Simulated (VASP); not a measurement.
# Settings for Si: quasi-harmonic thermal expansion

Si, Fd-3m (no. 227), 2 atoms in the cell. LDA, quasi-harmonic thermal expansion; PAW potentials Si (LDA set). VASP 6.6.1.

Wanted: linear expansion at 300 K within 6 %; zero point expansion within 0.03 % of volume.

Geometry: relaxed with this functional.

The series start from Plane-wave cutoff (eV): 320; k mesh: 6x6x6; Projectors in real space: False; Supercell: 2x2x2. Each series keeps the choices made before it, and each single choice may use up half of a tolerance. Times cover all steps of a run.

## Plane-wave cutoff (eV)

| Plane-wave cutoff (eV) | Linear expansion at 300 K (10⁻⁶/K) | Zero point expansion (% of volume) | Time (s) |
|---|---|---|---|
| 240 | 0.468 | 0.433 | 141 |
| 320 | 0.438 | 0.437 | 230 |
| 390 (reference) | 0.275 | 0.430 | 261 |

## k mesh

| k mesh | Linear expansion at 300 K (10⁻⁶/K) | Zero point expansion (% of volume) | Time (s) |
|---|---|---|---|
| 4x4x4 | -1.324 | 0.391 | 180 |
| 6x6x6 | 0.275 | 0.430 | 261 |
| 8x8x8 (reference) | 0.554 | 0.438 | 409 |

## Projectors in real space

| Projectors in real space | Linear expansion at 300 K (10⁻⁶/K) | Zero point expansion (% of volume) | Time (s) |
|---|---|---|---|
| False | 0.554 | 0.438 | 409 |
| Auto | -2.86 | 0.341 | 534 |

## Supercell

| Supercell | Linear expansion at 300 K (10⁻⁶/K) | Zero point expansion (% of volume) | Time (s) |
|---|---|---|---|
| 2x2x2 | 0.554 | 0.438 | 409 |
| 3x3x3 (reference) | 1.964 | 0.469 | 3336 |

## Question

The rows run from the loosest to the tightest (no order: projectors in real space). For each series: choose the loosest value from which every tighter one stays within half of the tolerance; where there is no order, keep the first row unless others stay within half of the tolerance and take at least 30 % less time, and then take the fastest.

## Answer

- Plane-wave cutoff (eV): 390, the tightest run, since the next looser one is off by more than half of the tolerance (convergence isn't shown beyond it)
- k mesh: 8x8x8, the tightest run, since the next looser one is off by more than half of the tolerance (convergence isn't shown beyond it)
- Projectors in real space: False
- Supercell: 3x3x3, the tightest run, since the next looser one is off by more than half of the tolerance (convergence isn't shown beyond it)

A joint check of all choices isn't shown.

## The input

INCAR.step1:
```
  PREC = Accurate
  ENCUT = 370
  EDIFF = 1E-7
  ISMEAR = 0
  SIGMA = 0.02
  LREAL = False
  LASPH = True
  ALGO = Normal
  NELM = 120
  LWAVE = False
  LCHARG = False
  GGA = CA
  KPAR = 8
  ISIF = 2
```

INCAR.step7, as INCAR.step1 but for:
```
- ENCUT = 370
- KPAR = 8
+ ENCUT = 390
+ LPHON_DISPERSION = True
+ PHON_NWRITE = -2
+ KPAR = 2
+ IBRION = 6
+ NFREE = 2
+ POTIM = 0.015
+ NSW = 1
```

KPOINTS.step1:
```
k-points
0
Gamma
  10 10 10
```

KPOINTS.step7:
```
Automatic mesh
0
Gamma
  3 3 3
  0 0 0
```

QPOINTS:
```
q mesh
0
Gamma
  10 10 10
  0 0 0
```

POSCAR.step1:
```
Si
 1.0000000000000000
     0.0000000000000000    2.6741492205639332    2.6741492205639332
     2.6741492205639332    0.0000000000000000    2.6741492205639332
     2.6741492205639332    2.6741492205639332    0.0000000000000000
 Si
   2
Direct
  0.5000000000000000  0.5000000000000000  0.5000000000000000
  0.7500000000000002  0.7500000000000002  0.7500000000000002
```

POSCAR.step2:
```
Si
 1.0000000000000000
     0.0000000000000000    2.6924033639634533    2.6924033639634533
     2.6924033639634533    0.0000000000000000    2.6924033639634533
     2.6924033639634533    2.6924033639634533    0.0000000000000000
 Si
   2
Direct
  0.5000000000000000  0.5000000000000000  0.5000000000000000
  0.7500000000000001  0.7500000000000001  0.7500000000000001
```

POSCAR.step3:
```
Si
 1.0000000000000000
     0.0000000000000000    2.7104132864392971    2.7104132864392971
     2.7104132864392971    0.0000000000000000    2.7104132864392971
     2.7104132864392971    2.7104132864392971    0.0000000000000000
 Si
   2
Direct
  0.5000000000000000  0.5000000000000000  0.4999999999999999
  0.7500000000000003  0.7500000000000003  0.7499999999999998
```

POSCAR.step4:
```
Si
 1.0000000000000000
     0.0000000000000000    2.7281869961686582    2.7281869961686582
     2.7281869961686582    0.0000000000000000    2.7281869961686582
     2.7281869961686582    2.7281869961686582    0.0000000000000000
 Si
   2
Direct
  0.5000000000000000  0.5000000000000000  0.5000000000000000
  0.7500000000000001  0.7500000000000001  0.7500000000000001
```

POSCAR.step5:
```
Si
 1.0000000000000000
     0.0000000000000000    2.7457320892683135    2.7457320892683135
     2.7457320892683135    0.0000000000000000    2.7457320892683135
     2.7457320892683135    2.7457320892683135    0.0000000000000000
 Si
   2
Direct
  0.5000000000000000  0.5000000000000000  0.5000000000000000
  0.7500000000000001  0.7500000000000001  0.7500000000000001
```

POSCAR.step6:
```
Si
 1.0000000000000000
     0.0000000000000000    2.7630557783973826    2.7630557783973826
     2.7630557783973826    0.0000000000000000    2.7630557783973826
     2.7630557783973826    2.7630557783973826    0.0000000000000000
 Si
   2
Direct
  0.5000000000000000  0.5000000000000000  0.5000000000000000
  0.7500000000000001  0.7500000000000001  0.7500000000000001
```

POSCAR.step7:
```
Si
 1.0000000000000000
     0.0000000000000000    8.0224476616917997    8.0224476616917997
     8.0224476616917997    0.0000000000000000    8.0224476616917997
     8.0224476616917997    8.0224476616917997    0.0000000000000000
 Si
  54
Direct
  0.1666666666666667  0.1666666666666667  0.1666666666666667
  0.1666666666666667  0.1666666666666667  0.4999999999999999
  0.1666666666666667  0.1666666666666667  0.8333333333333334
  0.1666666666666666  0.4999999999999998  0.1666666666666667
  0.1666666666666668  0.5000000000000000  0.4999999999999998
  0.1666666666666667  0.5000000000000000  0.8333333333333334
  0.1666666666666667  0.8333333333333334  0.1666666666666667
  0.1666666666666665  0.8333333333333334  0.5000000000000000
  0.1666666666666667  0.8333333333333334  0.8333333333333334
  0.4999999999999998  0.1666666666666666  0.1666666666666667
  0.5000000000000000  0.1666666666666668  0.4999999999999998
  0.5000000000000000  0.1666666666666667  0.8333333333333334
  0.4999999999999999  0.4999999999999999  0.1666666666666667
  0.4999999999999999  0.4999999999999999  0.4999999999999999
  0.4999999999999999  0.4999999999999999  0.8333333333333335
  0.4999999999999999  0.8333333333333334  0.1666666666666667
  0.4999999999999998  0.8333333333333334  0.5000000000000000
  0.5000000000000000  0.8333333333333334  0.8333333333333334
  0.8333333333333334  0.1666666666666667  0.1666666666666667
  0.8333333333333334  0.1666666666666665  0.5000000000000000
  0.8333333333333334  0.1666666666666667  0.8333333333333334
  0.8333333333333334  0.4999999999999999  0.1666666666666667
  0.8333333333333334  0.4999999999999998  0.5000000000000000
  0.8333333333333334  0.5000000000000000  0.8333333333333334
  0.8333333333333334  0.8333333333333334  0.1666666666666667
  0.8333333333333334  0.8333333333333334  0.5000000000000000
  0.8333333333333334  0.8333333333333334  0.8333333333333334
  0.2500000000000000  0.2500000000000000  0.2500000000000000
  0.2500000000000000  0.2500000000000000  0.5833333333333334
  0.2500000000000000  0.2500000000000000  0.9166666666666666
  0.2500000000000000  0.5833333333333334  0.2500000000000000
  0.2500000000000000  0.5833333333333334  0.5833333333333334
  0.2500000000000000  0.5833333333333334  0.9166666666666666
  0.2500000000000000  0.9166666666666666  0.2500000000000000
  0.2500000000000000  0.9166666666666666  0.5833333333333334
  0.2500000000000000  0.9166666666666666  0.9166666666666666
  0.5833333333333334  0.2500000000000000  0.2500000000000000
  0.5833333333333334  0.2500000000000000  0.5833333333333334
  0.5833333333333334  0.2500000000000000  0.9166666666666666
  0.5833333333333334  0.5833333333333334  0.2500000000000000
  0.5833333333333334  0.5833333333333334  0.5833333333333334
  0.5833333333333334  0.5833333333333334  0.9166666666666666
  0.5833333333333334  0.9166666666666666  0.2500000000000000
  0.5833333333333334  0.9166666666666666  0.5833333333333334
  0.5833333333333334  0.9166666666666666  0.9166666666666666
  0.9166666666666666  0.2500000000000000  0.2500000000000000
  0.9166666666666666  0.2500000000000000  0.5833333333333334
  0.9166666666666666  0.2500000000000000  0.9166666666666666
  0.9166666666666666  0.5833333333333334  0.2500000000000000
  0.9166666666666666  0.5833333333333334  0.5833333333333334
  0.9166666666666666  0.5833333333333334  0.9166666666666666
  0.9166666666666666  0.9166666666666666  0.2500000000000000
  0.9166666666666666  0.9166666666666666  0.5833333333333334
  0.9166666666666666  0.9166666666666666  0.9166666666666666
```

POSCAR.step8:
```
Si
 1.0000000000000000
     0.0000000000000000    8.0772100918903593    8.0772100918903593
     8.0772100918903593    0.0000000000000000    8.0772100918903593
     8.0772100918903593    8.0772100918903593    0.0000000000000000
 Si
  54
Direct
  0.1666666666666667  0.1666666666666667  0.1666666666666667
  0.1666666666666667  0.1666666666666667  0.4999999999999998
  0.1666666666666667  0.1666666666666667  0.8333333333333333
  0.1666666666666667  0.4999999999999999  0.1666666666666666
  0.1666666666666666  0.4999999999999999  0.4999999999999999
  0.1666666666666665  0.4999999999999997  0.8333333333333335
  0.1666666666666667  0.8333333333333333  0.1666666666666667
  0.1666666666666665  0.8333333333333334  0.5000000000000000
  0.1666666666666669  0.8333333333333335  0.8333333333333330
  0.4999999999999999  0.1666666666666667  0.1666666666666666
  0.4999999999999999  0.1666666666666666  0.4999999999999999
  0.4999999999999997  0.1666666666666665  0.8333333333333335
  0.4999999999999999  0.4999999999999999  0.1666666666666666
  0.4999999999999999  0.4999999999999999  0.4999999999999999
  0.4999999999999999  0.4999999999999999  0.8333333333333333
  0.4999999999999998  0.8333333333333333  0.1666666666666667
  0.4999999999999997  0.8333333333333333  0.5000000000000001
  0.4999999999999998  0.8333333333333331  0.8333333333333334
  0.8333333333333333  0.1666666666666667  0.1666666666666667
  0.8333333333333334  0.1666666666666665  0.5000000000000000
  0.8333333333333335  0.1666666666666669  0.8333333333333330
  0.8333333333333334  0.4999999999999999  0.1666666666666666
  0.8333333333333334  0.4999999999999998  0.5000000000000000
  0.8333333333333333  0.4999999999999999  0.8333333333333333
  0.8333333333333333  0.8333333333333333  0.1666666666666667
  0.8333333333333333  0.8333333333333333  0.5000000000000001
  0.8333333333333333  0.8333333333333333  0.8333333333333333
  0.2500000000000000  0.2500000000000000  0.2500000000000000
  0.2499999999999999  0.2499999999999999  0.5833333333333334
  0.2499999999999999  0.2499999999999999  0.9166666666666667
  0.2500000000000001  0.5833333333333334  0.2499999999999999
  0.2499999999999999  0.5833333333333334  0.5833333333333334
  0.2499999999999999  0.5833333333333334  0.9166666666666667
  0.2500000000000001  0.9166666666666667  0.2499999999999999
  0.2499999999999999  0.9166666666666667  0.5833333333333334
  0.2500000000000002  0.9166666666666665  0.9166666666666665
  0.5833333333333334  0.2500000000000001  0.2499999999999999
  0.5833333333333334  0.2499999999999999  0.5833333333333334
  0.5833333333333334  0.2499999999999999  0.9166666666666667
  0.5833333333333334  0.5833333333333334  0.2499999999999999
  0.5833333333333334  0.5833333333333334  0.5833333333333334
  0.5833333333333334  0.5833333333333334  0.9166666666666667
  0.5833333333333334  0.9166666666666667  0.2499999999999999
  0.5833333333333334  0.9166666666666667  0.5833333333333334
  0.5833333333333336  0.9166666666666665  0.9166666666666665
  0.9166666666666669  0.2500000000000002  0.2499999999999998
  0.9166666666666667  0.2499999999999999  0.5833333333333334
  0.9166666666666665  0.2500000000000002  0.9166666666666665
  0.9166666666666667  0.5833333333333334  0.2499999999999999
  0.9166666666666667  0.5833333333333334  0.5833333333333334
  0.9166666666666665  0.5833333333333336  0.9166666666666665
  0.9166666666666665  0.9166666666666665  0.2500000000000002
  0.9166666666666665  0.9166666666666665  0.5833333333333336
  0.9166666666666665  0.9166666666666665  0.9166666666666665
```

POSCAR.step9:
```
Si
 1.0000000000000000
     0.0000000000000000    8.1312398593178905    8.1312398593178905
     8.1312398593178905    0.0000000000000000    8.1312398593178905
     8.1312398593178905    8.1312398593178905    0.0000000000000000
 Si
  54
Direct
  0.1666666666666667  0.1666666666666667  0.1666666666666667
  0.1666666666666667  0.1666666666666667  0.4999999999999999
  0.1666666666666667  0.1666666666666667  0.8333333333333333
  0.1666666666666668  0.5000000000000002  0.1666666666666666
  0.1666666666666666  0.4999999999999998  0.5000000000000000
  0.1666666666666666  0.5000000000000001  0.8333333333333334
  0.1666666666666665  0.8333333333333331  0.1666666666666669
  0.1666666666666667  0.8333333333333336  0.4999999999999999
  0.1666666666666667  0.8333333333333333  0.8333333333333333
  0.5000000000000002  0.1666666666666668  0.1666666666666666
  0.4999999999999998  0.1666666666666666  0.5000000000000000
  0.5000000000000001  0.1666666666666666  0.8333333333333334
  0.4999999999999999  0.4999999999999999  0.1666666666666667
  0.4999999999999999  0.4999999999999999  0.4999999999999999
  0.4999999999999999  0.4999999999999999  0.8333333333333336
  0.5000000000000001  0.8333333333333334  0.1666666666666666
  0.4999999999999998  0.8333333333333335  0.5000000000000000
  0.5000000000000002  0.8333333333333333  0.8333333333333333
  0.8333333333333331  0.1666666666666665  0.1666666666666669
  0.8333333333333336  0.1666666666666667  0.4999999999999999
  0.8333333333333333  0.1666666666666667  0.8333333333333333
  0.8333333333333334  0.5000000000000001  0.1666666666666666
  0.8333333333333335  0.4999999999999998  0.5000000000000000
  0.8333333333333333  0.5000000000000002  0.8333333333333333
  0.8333333333333333  0.8333333333333333  0.1666666666666667
  0.8333333333333333  0.8333333333333333  0.5000000000000002
  0.8333333333333333  0.8333333333333333  0.8333333333333333
  0.2500000000000000  0.2500000000000000  0.2500000000000000
  0.2500000000000000  0.2500000000000000  0.5833333333333333
  0.2500000000000000  0.2500000000000000  0.9166666666666667
  0.2500000000000000  0.5833333333333333  0.2500000000000000
  0.2499999999999999  0.5833333333333334  0.5833333333333334
  0.2499999999999998  0.5833333333333330  0.9166666666666670
  0.2500000000000000  0.9166666666666667  0.2500000000000000
  0.2499999999999998  0.9166666666666665  0.5833333333333335
  0.2500000000000001  0.9166666666666666  0.9166666666666666
  0.5833333333333333  0.2500000000000000  0.2500000000000000
  0.5833333333333334  0.2499999999999999  0.5833333333333334
  0.5833333333333330  0.2499999999999998  0.9166666666666670
  0.5833333333333334  0.5833333333333334  0.2499999999999999
  0.5833333333333334  0.5833333333333334  0.5833333333333334
  0.5833333333333334  0.5833333333333334  0.9166666666666666
  0.5833333333333333  0.9166666666666667  0.2500000000000000
  0.5833333333333331  0.9166666666666664  0.5833333333333336
  0.5833333333333336  0.9166666666666669  0.9166666666666664
  0.9166666666666667  0.2500000000000000  0.2500000000000000
  0.9166666666666665  0.2499999999999998  0.5833333333333335
  0.9166666666666666  0.2500000000000001  0.9166666666666666
  0.9166666666666667  0.5833333333333333  0.2500000000000000
  0.9166666666666664  0.5833333333333331  0.5833333333333336
  0.9166666666666669  0.5833333333333336  0.9166666666666664
  0.9166666666666666  0.9166666666666666  0.2500000000000001
  0.9166666666666666  0.9166666666666666  0.5833333333333334
  0.9166666666666666  0.9166666666666666  0.9166666666666666
```

3 further input files aren't shown.

Commands (each step's output is kept before the next begins):
```
cat potpaw_LDA.64/Si/POTCAR > POTCAR
cp INCAR.step1 INCAR
cp KPOINTS.step1 KPOINTS
cp POSCAR.step1 POSCAR
mpirun -np 8 vasp_std > vasp.out
rm WAVECAR CHG
cp POSCAR.step2 POSCAR
mpirun -np 8 vasp_std > vasp.out
rm WAVECAR CHG
cp POSCAR.step3 POSCAR
mpirun -np 8 vasp_std > vasp.out
rm WAVECAR CHG
cp POSCAR.step4 POSCAR
mpirun -np 8 vasp_std > vasp.out
rm WAVECAR CHG
cp POSCAR.step5 POSCAR
mpirun -np 8 vasp_std > vasp.out
rm WAVECAR CHG
cp POSCAR.step6 POSCAR
mpirun -np 8 vasp_std > vasp.out
rm WAVECAR CHG
cp INCAR.step7 INCAR
cp KPOINTS.step7 KPOINTS
cp POSCAR.step7 POSCAR
mpirun -np 8 vasp_std > vasp.out
rm WAVECAR CHG
cp POSCAR.step8 POSCAR
mpirun -np 8 vasp_std > vasp.out
rm WAVECAR CHG
cp POSCAR.step9 POSCAR
mpirun -np 8 vasp_std > vasp.out
rm WAVECAR CHG
cp POSCAR.step10 POSCAR
mpirun -np 8 vasp_std > vasp.out
rm WAVECAR CHG
cp POSCAR.step11 POSCAR
mpirun -np 8 vasp_std > vasp.out
rm WAVECAR CHG
cp POSCAR.step12 POSCAR
mpirun -np 8 vasp_std > vasp.out
```

Limits: the static energies keep one cutoff and one mesh throughout; the series move the phonon steps alone; the cell was relaxed beforehand at a higher cutoff and on a dense mesh; whether these settings would do for relaxing it wasn't tried.

The chosen input took VASP 6.6.1 3336 s on 8 cores (Intel Xeon Platinum 8488C (Sapphire Rapids)), a shared host.

## An input that fails: primitive cell taken as the supercell

It runs to its end, but against the unchanged starting input it is off by 1225 % in the linear expansion at 300 K, 0.112 % of volume in the zero point expansion.

Supercell: 2 × 2 × 2 becomes 1 × 1 × 1.

Changes against the starting input:
```
(KPOINTS.step7)
-  3 3 3
+  6 6 6
```
